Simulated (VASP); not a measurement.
# ZrHg (P4/mmm) in VASP: notebook, part 3 of 3

VASP 6.6.1.

### Step 4. Single point, r2SCAN

This run uses another cell than the first one, of 21.59 Å³/atom, 1.020 times its volume.

The input, POSCAR:

```
ZrHg
1.0
    3.1605447600      0.0000000000      0.0000000000
    0.0000000000      3.1605447600      0.0000000000
    0.0000000000      0.0000000000      4.3234185200
Zr Hg
1 1
Direct
    0.5000000000      0.5000000000      0.5000000000
    0.0000000000      0.0000000000      0.0000000000
```

The input, INCAR.step1:

```
SYSTEM = ZrHg
PREC = Accurate
ENCUT = 520
ISMEAR = -1
SIGMA = 0.1
LREAL = .FALSE.
LASPH = .TRUE.
NELM = 80
NBANDS = 19
GGA = PE
ALGO = Normal
EDIFF = 1E-4
LWAVE = .TRUE.
LCHARG = .FALSE.
```

The input, INCAR.step2:

```
SYSTEM = ZrHg
PREC = Accurate
ENCUT = 520
EDIFF = 1E-6
ISMEAR = -1
SIGMA = 0.1
LREAL = .FALSE.
LASPH = .TRUE.
NELM = 80
ALGO = Normal
ISIF = 2
LWAVE = .FALSE.
LCHARG = .FALSE.
METAGGA = R2SCAN
LMIXTAU = .TRUE.
NBANDS = 19
ISTART = 1
```

The input, KPOINTS:

```
regular mesh
0
G
  11 11 8
  0 0 0
```

Potentials or basis: VASP PAW PBE potentials, release 64 (Zr_sv, Hg).

Launch:

```
cat potpaw_PBE.64/Zr_sv/POTCAR potpaw_PBE.64/Hg/POTCAR > POTCAR
cp INCAR.step1 INCAR
mpirun -np 1 vasp_std > vasp.out
cp INCAR.step2 INCAR
mpirun -np 1 vasp_std > vasp.out
```

OUTCAR:

```text
SYSTEM = ZrHg
   PREC = Accurate
   ENCUT = 520
   EDIFF = 1E-6
   ISMEAR = -1
   LREAL = .FALSE.
   LASPH = .TRUE.
   NELM = 80
   ISIF = 2
   METAGGA = R2SCAN
   ISTART = 1

 ion  position               nearest neighbor table
   1  0.500  0.500  0.500-   2 3.11   2 3.11   2 3.11   2 3.11   2 3.11   2 3.11   2 3.11   2 3.11

   2  0.000  0.000  0.000-   1 3.11   1 3.11   1 3.11   1 3.11   1 3.11   1 3.11   1 3.11   1 3.11

  LATTYP: Found a simple tetragonal cell.
 ALAT       =     3.1605447600
 C/A-ratio  =     1.3679345962

  Lattice vectors:

 A1 = (   3.1605447600,   0.0000000000,   0.0000000000)
 A2 = (   0.0000000000,   3.1605447600,   0.0000000000)
 A3 = (   0.0000000000,   0.0000000000,   4.3234185200)

Analysis of symmetry for initial positions (statically):
=====================================================================
 Subroutine PRICEL returns:
 Original cell was already a primitive cell.

 Routine SETGRP: Setting up the symmetry group for a
 simple tetragonal supercell.

 Subroutine GETGRP returns: Found 16 space group operations
 (whereof 16 operations were pure point group operations)
 out of a pool of 16 trial point group operations.

The static configuration has the point symmetry D_4h.

Analysis of symmetry for dynamics (positions and initial velocities):
=====================================================================
 Subroutine PRICEL returns:
 Original cell was already a primitive cell.

 Routine SETGRP: Setting up the symmetry group for a
 simple tetragonal supercell.

 Subroutine GETGRP returns: Found 16 space group operations
 (whereof 16 operations were pure point group operations)
 out of a pool of 16 trial point group operations.

[... 110 lines left out ...]
   PSTRESS=    0.0 pullay stress
   NELECT =      24.0000    total number of electrons
   NUPDOWN=      -1.0000    fix difference up-down
   EMIN   =  10.00;   EMAX   =-10.00  energy-range for DOS
   EFERMI =   0.00;   METHOD = LEGACY
   ISMEAR =    -1;   SIGMA  =   0.10  broadening in eV -4-tet -1-fermi 0-gaus
   EFERMI_NEDOS =   21; number of points for ismear=-14 and -15
   IALGO  =     38    algorithm
   IMIX   =      4    mixing-type and parameters
     AMIX     =   0.40;   BMIX     =  1.00
     AMIX_MAG =   1.60;   BMIX_MAG =  1.00
  volume/ion in A,a.u.               =      21.59       145.72
  Fermi-wavevector in a.u.,A,eV,Ry     =   1.345948  2.543472 24.647978  1.811575
  Thomas-Fermi vector in A             =   2.473819
   LORBIT       =      0    0 simple, 1 ext, 2 COOP (PROOUT), +10 PAW based schemes
   METAGGA = R2SCAN    functional components
   LHFCALC =     F    Hartree Fock is set to
   AEXX    =    0.0000 exact exchange contribution
   IVDW    =     0    specifies the selected vdW correction
   LEPSILON=     F    determine dielectric tensor
   LRPA    =     F    only Hartree local field effects (RPA)
 non-spin polarized calculation
  energy-cutoff  :      520.00
  volume of cell :       43.19
 maximum number of plane-waves:      1179
 NGX is ok and might be reduce to    24
   NGX = 11   NGY = 11   NGZ = 17

 number of electron      24.0000001 magnetization

 Free energy of the ion-electron system (eV)
  ---------------------------------------------------
  ext. energy  EPLUGINS =         0.00000000
  ---------------------------------------------------
  free energy    TOTEN  =       -72.60709584 eV

  energy without entropy =      -72.54750968  energy(sigma->0) =      -72.57730276

 E-fermi :   6.7486     XC(G=0): -12.3494

 val. band max:        6.7410936117   @ k =   0.2727   0.0909   0.5000
 cond. band min:       6.7603277371   @ k =   0.2727   0.0000   0.0000
 fundamental gap:      0.0192341254
 Fermi energy:         6.7486305300

 k-point     1 :       0.0000    0.0000    0.0000
  band No.  band energies     occupation
      1     -44.0343      2.00000
      2     -21.5054      2.00000
      3     -20.9886      2.00000
      4     -20.9886      2.00000
      5      -2.3314      2.00000
      6      -1.7830      2.00000
[... 505 lines left out ...]
      6      -1.3435      2.00000
[... 11 lines left out ...]
     18      16.7009      0.00000
     19      16.7976      0.00000

 [... further k-points ...]

------------------------ aborting loop because EDIFF is reached ----------------------------------------

  FORCE on cell =-STRESS in cart. coord.  units (eV):
  Direction    XX          YY          ZZ          XY          YZ          ZX
  --------------------------------------------------------------------------------------
  -------------------------------------------------------------------------------------
  Total       -0.4420103     -0.4420103     -0.6116321      0.0000000      0.0000000      0.0000000
  in kB      -16.3980346    -16.3980346    -22.6907924      0.0000000      0.0000000      0.0000000
  external PRESSURE =     -18.4956206 kB  Pullay stress =       0.0000000 kB

 VOLUME and BASIS-vectors are now :
 -----------------------------------------------------------------------------
  energy-cutoff  :      520.00
  volume of cell :       43.19
      direct lattice vectors                 reciprocal lattice vectors
     3.160544760  0.000000000  0.000000000     0.316401151  0.000000000  0.000000000
     0.000000000  3.160544760  0.000000000     0.000000000  0.316401151  0.000000000
     0.000000000  0.000000000  4.323418520     0.000000000  0.000000000  0.231298449

 POSITION                                       TOTAL-FORCE (eV/Angst)
 -----------------------------------------------------------------------------------
      1.58027      1.58027      2.16171         0.000000      0.000000      0.000000
      0.00000      0.00000      0.00000         0.000000      0.000000      0.000000
 -----------------------------------------------------------------------------------
    total drift:                                0.000000      0.000000     -0.000000

  FREE ENERGIE OF THE ION-ELECTRON SYSTEM (eV)
  ---------------------------------------------------
  free  energy   TOTEN  =       -72.6070958440 eV

  energy  without entropy=      -72.5475096830  energy(sigma->0) =      -72.57730276
```

OUTCAR.step1:

```text
SYSTEM = ZrHg
   PREC = Accurate
   ENCUT = 520
   ISMEAR = -1
   LREAL = .FALSE.
   LASPH = .TRUE.
[... 751 lines left out ...]
      1.58027      1.58027      2.16171         0.000000      0.000000      0.000000
      0.00000      0.00000      0.00000         0.000000      0.000000      0.000000
 -----------------------------------------------------------------------------------
    total drift:                                0.000000      0.000000     -0.000000

  FREE ENERGIE OF THE ION-ELECTRON SYSTEM (eV)
  ---------------------------------------------------
  free  energy   TOTEN  =        -9.0993836815 eV

  energy  without entropy=       -9.0349783681  energy(sigma->0) =       -9.06718102
```

OSZICAR.step1:

```text
N       E                     dE             d eps       ncg     rms          rms(c)
DAV:   1     0.202146749148E+03    0.20215E+03   -0.13181E+04  4062   0.126E+03
DAV:   2     0.160560206873E+00   -0.20199E+03   -0.19659E+03  4375   0.354E+02
DAV:   3    -0.947396163168E+01   -0.96345E+01   -0.95316E+01  6627   0.668E+01
DAV:   4    -0.970161731600E+01   -0.22766E+00   -0.22682E+00  4822   0.762E+00
DAV:   5    -0.970636189134E+01   -0.47446E-02   -0.47441E-02  5139   0.909E-01    0.102E+01
DAV:   6    -0.918520730362E+01    0.52115E+00   -0.99702E-01  4438   0.979E+00    0.524E+00
DAV:   7    -0.910166230448E+01    0.83545E-01   -0.25238E-01  4519   0.359E+00    0.177E+00
DAV:   8    -0.909936954213E+01    0.22928E-02   -0.15197E-02  5191   0.809E-01    0.761E-01
DAV:   9    -0.909938232258E+01   -0.12780E-04   -0.21262E-03  4677   0.470E-01    0.777E-02
DAV:  10    -0.909938368151E+01   -0.13589E-05   -0.13288E-04  2954   0.799E-02
   1 F= -.90993837E+01 E0= -.90671810E+01  d E =-.644053E-01
```

Run time: 66 s. Hardware: 1 thread of Intel Xeon 6975P-C (Granite Rapids), shared host; peak memory 0.22 GiB.

What came out:

| Quantity | Value |
| --- | --- |
| Free energy | -72.6071 eV |
| Pressure | -1.8 GPa |
| Band gap on the k mesh | zero (band 12 reaches 7.56 eV, above the bottom of band 13 at 6.25 eV) |

Caveat: the PAW data sets were made with another functional, which shifts forces and pressure a little; spin-orbit coupling is left out, which moves the levels of the heavy elements.

### Step 5. Single point, r2SCAN

This run uses another cell than the first one, of 22.02 Å³/atom, 1.040 times its volume.

The input, POSCAR:

```
ZrHg
1.0
    3.1810683500      0.0000000000      0.0000000000
    0.0000000000      3.1810683500      0.0000000000
    0.0000000000      0.0000000000      4.3514934600
Zr Hg
1 1
Direct
    0.5000000000      0.5000000000      0.5000000000
    0.0000000000      0.0000000000      0.0000000000
```

The input, INCAR.step1:

```
PREC = Accurate
ENCUT = 520
ISMEAR = -1
SIGMA = 0.1
LREAL = False
LASPH = True
NELM = 80
NBANDS = 19
GGA = PE
ALGO = Normal
EDIFF = 1E-4
LWAVE = True
LCHARG = False
```

The input, INCAR.step2:

```
PREC = Accurate
ENCUT = 520
EDIFF = 1E-7
ISMEAR = -1
SIGMA = 0.1
LREAL = False
LASPH = True
NELM = 80
ALGO = Normal
ISIF = 2
LWAVE = False
LCHARG = False
METAGGA = R2SCAN
LMIXTAU = True
NBANDS = 19
ISTART = 1
```

The input, KPOINTS:

```
Automatic mesh
0
Gamma
  11 11 8
```

Potentials or basis: VASP PAW PBE potentials, release 64 (Zr_sv, Hg).

Launch:

```
cat potpaw_PBE.64/Zr_sv/POTCAR potpaw_PBE.64/Hg/POTCAR > POTCAR
cp INCAR.step1 INCAR
mpirun -np 1 vasp_std > vasp.out
cp INCAR.step2 INCAR
mpirun -np 1 vasp_std > vasp.out
```

OUTCAR:

```text
PREC = Accurate
   ENCUT = 520
   EDIFF = 1E-7
   ISMEAR = -1
   LREAL = False
   LASPH = True
   NELM = 80
   ISIF = 2
   METAGGA = R2SCAN
   ISTART = 1

 ion  position               nearest neighbor table
   1  0.500  0.500  0.500-   2 3.13   2 3.13   2 3.13   2 3.13   2 3.13   2 3.13   2 3.13   2 3.13

   2  0.000  0.000  0.000-   1 3.13   1 3.13   1 3.13   1 3.13   1 3.13   1 3.13   1 3.13   1 3.13

  LATTYP: Found a simple tetragonal cell.
 ALAT       =     3.1810683500
 C/A-ratio  =     1.3679345997

  Lattice vectors:

 A1 = (   3.1810683500,   0.0000000000,   0.0000000000)
 A2 = (   0.0000000000,   3.1810683500,   0.0000000000)
 A3 = (   0.0000000000,   0.0000000000,   4.3514934600)

Analysis of symmetry for initial positions (statically):
=====================================================================
 Subroutine PRICEL returns:
 Original cell was already a primitive cell.

 Routine SETGRP: Setting up the symmetry group for a
 simple tetragonal supercell.

 Subroutine GETGRP returns: Found 16 space group operations
 (whereof 16 operations were pure point group operations)
[... 160 lines left out ...]
  free energy    TOTEN  =       -72.59252109 eV

  energy without entropy =      -72.53166244  energy(sigma->0) =      -72.56209176

 E-fermi :   6.5511     XC(G=0): -12.2395

 val. band max:        6.5436769258   @ k =   0.1818   0.1818   0.0000
 cond. band min:       6.5549036130   @ k =   0.2727   0.0000   0.0000
 fundamental gap:      0.0112266872
 Fermi energy:         6.5510899158

 k-point     1 :       0.0000    0.0000    0.0000
  band No.  band energies     occupation
      1     -44.2824      2.00000
      2     -21.7469      2.00000
      3     -21.2464      2.00000
      4     -21.2464      2.00000
      5      -2.4013      2.00000
      6      -1.8806      2.00000
[... 505 lines left out ...]
      6      -1.4478      2.00000
[... 11 lines left out ...]
     18      16.2975      0.00000
     19      16.4551      0.00000

 [... further k-points ...]

------------------------ aborting loop because EDIFF is reached ----------------------------------------

  FORCE on cell =-STRESS in cart. coord.  units (eV):
  Direction    XX          YY          ZZ          XY          YZ          ZX
  --------------------------------------------------------------------------------------
  -------------------------------------------------------------------------------------
  Total       -0.9592130     -0.9592130     -1.1707325      0.0000000     -0.0000000      0.0000000
  in kB      -34.9012745    -34.9012745    -42.5974808      0.0000000     -0.0000000      0.0000000
  external PRESSURE =     -37.4666766 kB  Pullay stress =       0.0000000 kB

 VOLUME and BASIS-vectors are now :
 -----------------------------------------------------------------------------
  energy-cutoff  :      520.00
  volume of cell :       44.03
      direct lattice vectors                 reciprocal lattice vectors
     3.181068350  0.000000000  0.000000000     0.314359797  0.000000000  0.000000000
     0.000000000  3.181068350  0.000000000     0.000000000  0.314359797  0.000000000
     0.000000000  0.000000000  4.351493460     0.000000000  0.000000000  0.229806159

 POSITION                                       TOTAL-FORCE (eV/Angst)
 -----------------------------------------------------------------------------------
      1.59053      1.59053      2.17575         0.000000      0.000000      0.000000
      0.00000      0.00000      0.00000         0.000000      0.000000      0.000000
 -----------------------------------------------------------------------------------
    total drift:                                0.000000      0.000000     -0.000000

  FREE ENERGIE OF THE ION-ELECTRON SYSTEM (eV)
  ---------------------------------------------------
  free  energy   TOTEN  =       -72.5925210871 eV

  energy  without entropy=      -72.5316624380  energy(sigma->0) =      -72.56209176
```

It took 76 s on 1 thread of Intel Xeon 6975P-C (Granite Rapids), shared host; peak memory 0.22 GiB.

Results:

* Free energy: -72.5925 eV
* Pressure: -3.7 GPa
* Band gap on the k mesh: zero (band 12 reaches 7.35 eV, above the bottom of band 13 at 6.07 eV)

Caveat: the PAW data sets were made with another functional, which shifts forces and pressure a little; spin-orbit coupling is left out, which moves the levels of the heavy elements.

### Step 6. Single point, r2SCAN

This run uses another cell than the first one, of 22.44 Å³/atom, 1.060 times its volume.

The input, POSCAR:

```
ZrHg
1.0
    3.2013304800      0.0000000000      0.0000000000
    0.0000000000      3.2013304800      0.0000000000
    0.0000000000      0.0000000000      4.3792107200
Zr Hg
1 1
Direct
    0.5000000000      0.5000000000      0.5000000000
    0.0000000000      0.0000000000      0.0000000000
```

INCAR.step1: that of step 5 with these lines changed.

```diff
@@ -6,3 +6,3 @@
 LASPH = True
-NELM = 80
+NELM = 100
 NBANDS = 19
```

INCAR.step2: that of step 5 with these lines changed.

```diff
@@ -2,3 +2,3 @@
 ENCUT = 520
-EDIFF = 1E-7
+EDIFF = 1E-6
 ISMEAR = -1
@@ -7,3 +7,3 @@
 LASPH = True
-NELM = 80
+NELM = 100
 ALGO = Normal
```

The input, KPOINTS:

```
regular mesh
0
Gamma
  11 11 8
```

Potentials or basis: VASP PAW PBE potentials, release 64 (Zr_sv, Hg).

Launch:

```
cat potpaw_PBE.64/Zr_sv/POTCAR potpaw_PBE.64/Hg/POTCAR > POTCAR
cp INCAR.step1 INCAR
mpirun -np 1 vasp_std > vasp.out
cp INCAR.step2 INCAR
mpirun -np 1 vasp_std > vasp.out
```

Wall time 82 s (1 thread of Intel Xeon 6975P-C (Granite Rapids), shared host); peak memory 0.23 GiB.

Results (log left out):

```
Free energy            : -72.5685 eV
Pressure               : -5.4 GPa
Band gap on the k mesh : zero (band 12 reaches 7.15 eV, above the bottom of band 13 at 5.91 eV)
```

Stress tensor (GPa, compression positive):
```
-5.15  0.00  0.00
 0.00 -5.15  0.00
 0.00  0.00 -6.03
```

Levels at points of the mesh, in eV from the Fermi level:
```csv
k point,band 8,band 9,band 10,band 11,band 12,band 13,band 14,band 15,band 16,band 17
"(0.00, 0.00, 0.00)",-7.24,-7.24,-6.87,-0.87,-0.64,1.18,3.27,3.27,4.40,7.87
"(0.00, 0.00, 0.50)",-7.17,-6.86,-6.51,-4.55,-1.13,1.25,2.11,2.11,4.32,11.92
```

Caveat: the PAW data sets were made with another functional, which shifts forces and pressure a little; spin-orbit coupling is left out, which moves the levels of the heavy elements.

### Step 7. The runs side by side

```csv
cell,k mesh,gap on the mesh (eV),pressure (GPa)
"a = 3.140, b = 3.140, c = 4.295 Å, 2 atoms",10 × 10 × 8,none,0.4
"a = 3.140, b = 3.140, c = 4.295 Å, 2 atoms",11 × 11 × 8,none,0.3
"a = 3.161, b = 3.161, c = 4.323 Å, 2 atoms",11 × 11 × 8,none,-1.8
"a = 3.181, b = 3.181, c = 4.351 Å, 2 atoms",11 × 11 × 8,none,-3.7
"a = 3.201, b = 3.201, c = 4.379 Å, 2 atoms",11 × 11 × 8,none,-5.4
```

Alike in all rows: task single point; level r2SCAN; potentials or basis VASP PAW PBE potentials, release 64 (Zr_sv, Hg); no spin polarisation; cutoff (eV) 520; smearing fermi-dirac 0.1 eV.

Caveats: the PAW data sets were made with another functional, which shifts forces and pressure a little; spin-orbit coupling is left out, which moves the levels of the heavy elements.

Absolute energies hang on the potentials; compare differences alone.
